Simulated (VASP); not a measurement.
# CeO (Fm-3m) in VASP: single point with PBEsol

Aim: the single point of CeO with PBEsol.

All numbers are computed with VASP 6.6.1; they aren't measurements. Logs are shortened: lines on timing, memory, paths and dates and some standing lists are left out, and cuts for length are marked.

## (1) The crystal as given

It takes space group Fm-3m (No. 225, cubic). Conventional cell: a = 4.966 Å, b = 4.966 Å, c = 4.966 Å, α = 90.00°, β = 90.00°, γ = 90.00°. Ce (site symmetry m-3m) is surrounded by 6 O at 2.48 Å. Around O (site symmetry m-3m) lie 6 Ce at 2.48 Å.

The cell comes from a database or a generator and needn't be the stable form of this composition.

## (2) Single point, PBEsol

INCAR

```
SYSTEM = CeO
  ALGO = Normal
  EDIFF = 1E-7
  ENCUT = 520
  GGA = PS
  ISIF = 2
  ISMEAR = 0
  LASPH = .TRUE.
  LCHARG = .TRUE.
  LELF = .TRUE.
  LREAL = .FALSE.
  LVHAR = .TRUE.
  LWAVE = .FALSE.
  NBANDS = 16
  NELM = 80
  PREC = Accurate
  SIGMA = 0.1
```

KPOINTS

```
k-points
0
G
  6 6 6
  0 0 0
```

POSCAR

```
CeO
1.0
    0.0000000000      2.4831414422      2.4831414422
    2.4831414422      0.0000000000      2.4831414422
    2.4831414422      2.4831414422      0.0000000000
Ce O
1 1
Direct
    0.0000000000      0.0000000000      0.0000000000
    0.5000000000      0.5000000000      0.5000000000
```

Potentials or basis: VASP PAW PBE potentials, release 64 (Ce, O).

On the command line:

```
$ cat potpaw_PBE.64/Ce/POTCAR potpaw_PBE.64/O/POTCAR > POTCAR
$ mpirun -np 1 vasp_std > vasp.out
```

OUTCAR:

```text
SYSTEM = CeO
   EDIFF = 1E-7
   ENCUT = 520
   GGA = PS
   ISIF = 2
   ISMEAR = 0
   LASPH = .TRUE.
   LREAL = .FALSE.
   NELM = 80
   PREC = Accurate

 ion  position               nearest neighbor table
   1  0.000  0.000  0.000-   2 2.48   2 2.48   2 2.48   2 2.48   2 2.48   2 2.48
   2  0.500  0.500  0.500-   1 2.48   1 2.48   1 2.48   1 2.48   1 2.48   1 2.48

  LATTYP: Found a face centered cubic cell.
 ALAT       =     4.9662828844

  Lattice vectors:

 A1 = (   0.0000000000,   2.4831414422,   2.4831414422)
 A2 = (   2.4831414422,   0.0000000000,   2.4831414422)
 A3 = (   2.4831414422,   2.4831414422,   0.0000000000)

Analysis of symmetry for initial positions (statically):
=====================================================================
 Subroutine PRICEL returns:
 Original cell was already a primitive cell.

 Routine SETGRP: Setting up the symmetry group for a
 face centered cubic supercell.

 Subroutine GETGRP returns: Found 48 space group operations
 (whereof 48 operations were pure point group operations)
 out of a pool of 48 trial point group operations.

The static configuration has the point symmetry O_h .

Analysis of symmetry for dynamics (positions and initial velocities):
=====================================================================
 Subroutine PRICEL returns:
 Original cell was already a primitive cell.

 Routine SETGRP: Setting up the symmetry group for a
 face centered cubic supercell.

 Subroutine GETGRP returns: Found 48 space group operations
 (whereof 48 operations were pure point group operations)
 out of a pool of 48 trial point group operations.

The dynamic configuration has the point symmetry O_h .

 Subroutine INISYM returns: Found 48 space group operations
 (whereof 48 operations are pure point group operations),
 and found     1 'primitive' translations

----------------------------------------------------------------------------------------

                                     Primitive cell

  volume of cell :      30.6221

  direct lattice vectors                    reciprocal lattice vectors
     0.000000000  2.483141442  2.483141442    -0.201357841  0.201357841  0.201357841
     2.483141442  0.000000000  2.483141442     0.201357841 -0.201357841  0.201357841
     2.483141442  2.483141442  0.000000000     0.201357841  0.201357841 -0.201357841

  length of vectors
     3.511692305  3.511692305  3.511692305     0.348762011  0.348762011  0.348762011

  position of ions in fractional coordinates (direct lattice)
     0.000000000  0.000000000  0.000000000
     0.500000000  0.500000000  0.500000000
[... 70 lines left out ...]
   EDIFFG = 0.1E-05   stopping-criterion for IOM
   NSW    =      0    number of steps for IOM
   IBRION =     -1    ionic relax: 0-MD 1-quasi-New 2-CG
   NFREE  =      0    steps in history (QN), initial steepest desc. (CG)
   ISIF   =      2    stress and relaxation
   ISYM   =      2    0-nonsym 1-usesym 2-fastsym
   POTIM  = 0.5000    time-step for ionic-motion
   TEBEG  =    0.0;   TEEND  =   0.0 temperature during run
   PSTRESS=    0.0 pullay stress
   NELECT =      18.0000    total number of electrons
   NUPDOWN=      -1.0000    fix difference up-down
   EMIN   =  10.00;   EMAX   =-10.00  energy-range for DOS
   EFERMI =   0.00;   METHOD = LEGACY
   ISMEAR =     0;   SIGMA  =   0.10  broadening in eV -4-tet -1-fermi 0-gaus
   EFERMI_NEDOS =   21; number of points for ismear=-14 and -15
   IALGO  =     38    algorithm
   IMIX   =      4    mixing-type and parameters
     AMIX     =   0.40;   BMIX     =  1.00
     AMIX_MAG =   1.60;   BMIX_MAG =  1.00
  volume/ion in A,a.u.               =      15.31       103.32
  Fermi-wavevector in a.u.,A,eV,Ry     =   1.371369  2.591511 25.587823  1.880652
  Thomas-Fermi vector in A             =   2.497072
   LORBIT       =      0    0 simple, 1 ext, 2 COOP (PROOUT), +10 PAW based schemes
   GGA     = PS    functional components
   LHFCALC =     F    Hartree Fock is set to
   AEXX    =    0.0000 exact exchange contribution
   IVDW    =     0    specifies the selected vdW correction
   LEPSILON=     F    determine dielectric tensor
   LRPA    =     F    only Hartree local field effects (RPA)
 non-spin polarized calculation
 Gauss-broadening in eV      SIGMA  =   0.10
  energy-cutoff  :      520.00
  volume of cell :       30.62
 maximum number of plane-waves:       869
 NGX is ok and might be reduce to    28
   NGX = 13   NGY = 13   NGZ = 13

 number of electron      18.0000003 magnetization

 Free energy of the ion-electron system (eV)
  ---------------------------------------------------
  ext. energy  EPLUGINS =         0.00000000
  ---------------------------------------------------
  free energy    TOTEN  =       -17.69442564 eV

  energy without entropy =      -17.67866197  energy(sigma->0) =      -17.68654380

 E-fermi :   9.9124     XC(G=0): -12.0577

 val. band max:        9.8906151535   @ k =  -0.3333   0.3333   0.1667
 cond. band min:      10.0841757456   @ k =   0.5000   0.0000   0.0000
 fundamental gap:      0.1935605921
 Fermi energy:         9.9124062748

 k-point     1 :       0.0000    0.0000    0.0000
  band No.  band energies     occupation
      1     -25.0045      2.00000
      2      -9.3337      2.00000
      3      -6.7581      2.00000
      4      -6.7581      2.00000
      5      -6.7581      2.00000
      6       5.2034      2.00000
[... 281 lines left out ...]
      3      -8.5879      2.00000
      4      -7.9574      2.00000
      5      -6.5857      2.00000
      6       4.4180      2.00000
[... 8 lines left out ...]
     15      10.8047      0.00000
     16      11.3695      0.00000

------------------------ aborting loop because EDIFF is reached ----------------------------------------

  FORCE on cell =-STRESS in cart. coord.  units (eV):
  Direction    XX          YY          ZZ          XY          YZ          ZX
  --------------------------------------------------------------------------------------
  -------------------------------------------------------------------------------------
  Total       -0.9021478     -0.9021478     -0.9021478      0.0000000      0.0000000      0.0000000
  in kB      -47.2012936    -47.2012936    -47.2012936      0.0000000      0.0000000      0.0000000
  external PRESSURE =     -47.2012936 kB  Pullay stress =       0.0000000 kB

 VOLUME and BASIS-vectors are now :
 -----------------------------------------------------------------------------
  energy-cutoff  :      520.00
  volume of cell :       30.62
      direct lattice vectors                 reciprocal lattice vectors
     0.000000000  2.483141442  2.483141442    -0.201357841  0.201357841  0.201357841
     2.483141442  0.000000000  2.483141442     0.201357841 -0.201357841  0.201357841
     2.483141442  2.483141442  0.000000000     0.201357841  0.201357841 -0.201357841

 POSITION                                       TOTAL-FORCE (eV/Angst)
 -----------------------------------------------------------------------------------
      0.00000      0.00000      0.00000         0.000000      0.000000      0.000000
      2.48314      2.48314      2.48314         0.000000      0.000000     -0.000000
 -----------------------------------------------------------------------------------
    total drift:                                0.000000      0.000000      0.000000

  FREE ENERGIE OF THE ION-ELECTRON SYSTEM (eV)
  ---------------------------------------------------
  free  energy   TOTEN  =       -17.6944256397 eV

  energy  without entropy=      -17.6786619668  energy(sigma->0) =      -17.68654380
```

stdout:

```text
POSCAR found type information on POSCAR CeO
 POSCAR found :  2 types and       2 ions
 scaLAPACK will be used
 -----------------------------------------------------------------------------
|                                                                             |
|                                                                             |
|     You enforced a specific xc type in the INCAR file but a different       |
|     I HOPE YOU KNOW WHAT YOU ARE DOING!                                     |
|                                                                             |
 -----------------------------------------------------------------------------

 LDA part: xc-table for (Slater+PW92), standard interpolation
 POSCAR, INCAR and KPOINTS ok, starting setup
 FFT: planning ... GRIDC
 FFT: planning ... GRID_SOFT
 FFT: planning ... GRID
 WAVECAR not read
 entering main loop
```

Wall time 10 s (1 thread of Intel Xeon 6975P-C (Granite Rapids), shared host); peak memory 0.16 GiB.

Results:

* Free energy: -17.6944 eV
* Pressure: -4.7 GPa
* Band gap on the k mesh: none (metal or under the smearing width)

Caveat: the k mesh is coarse (spacing up to 0.37 Å⁻¹), so the values aren't converged; the PAW data sets were made with another functional, which shifts forces and pressure a little; the run has no spin polarisation; without U or exact exchange the f levels are misplaced, which can shift volumes.
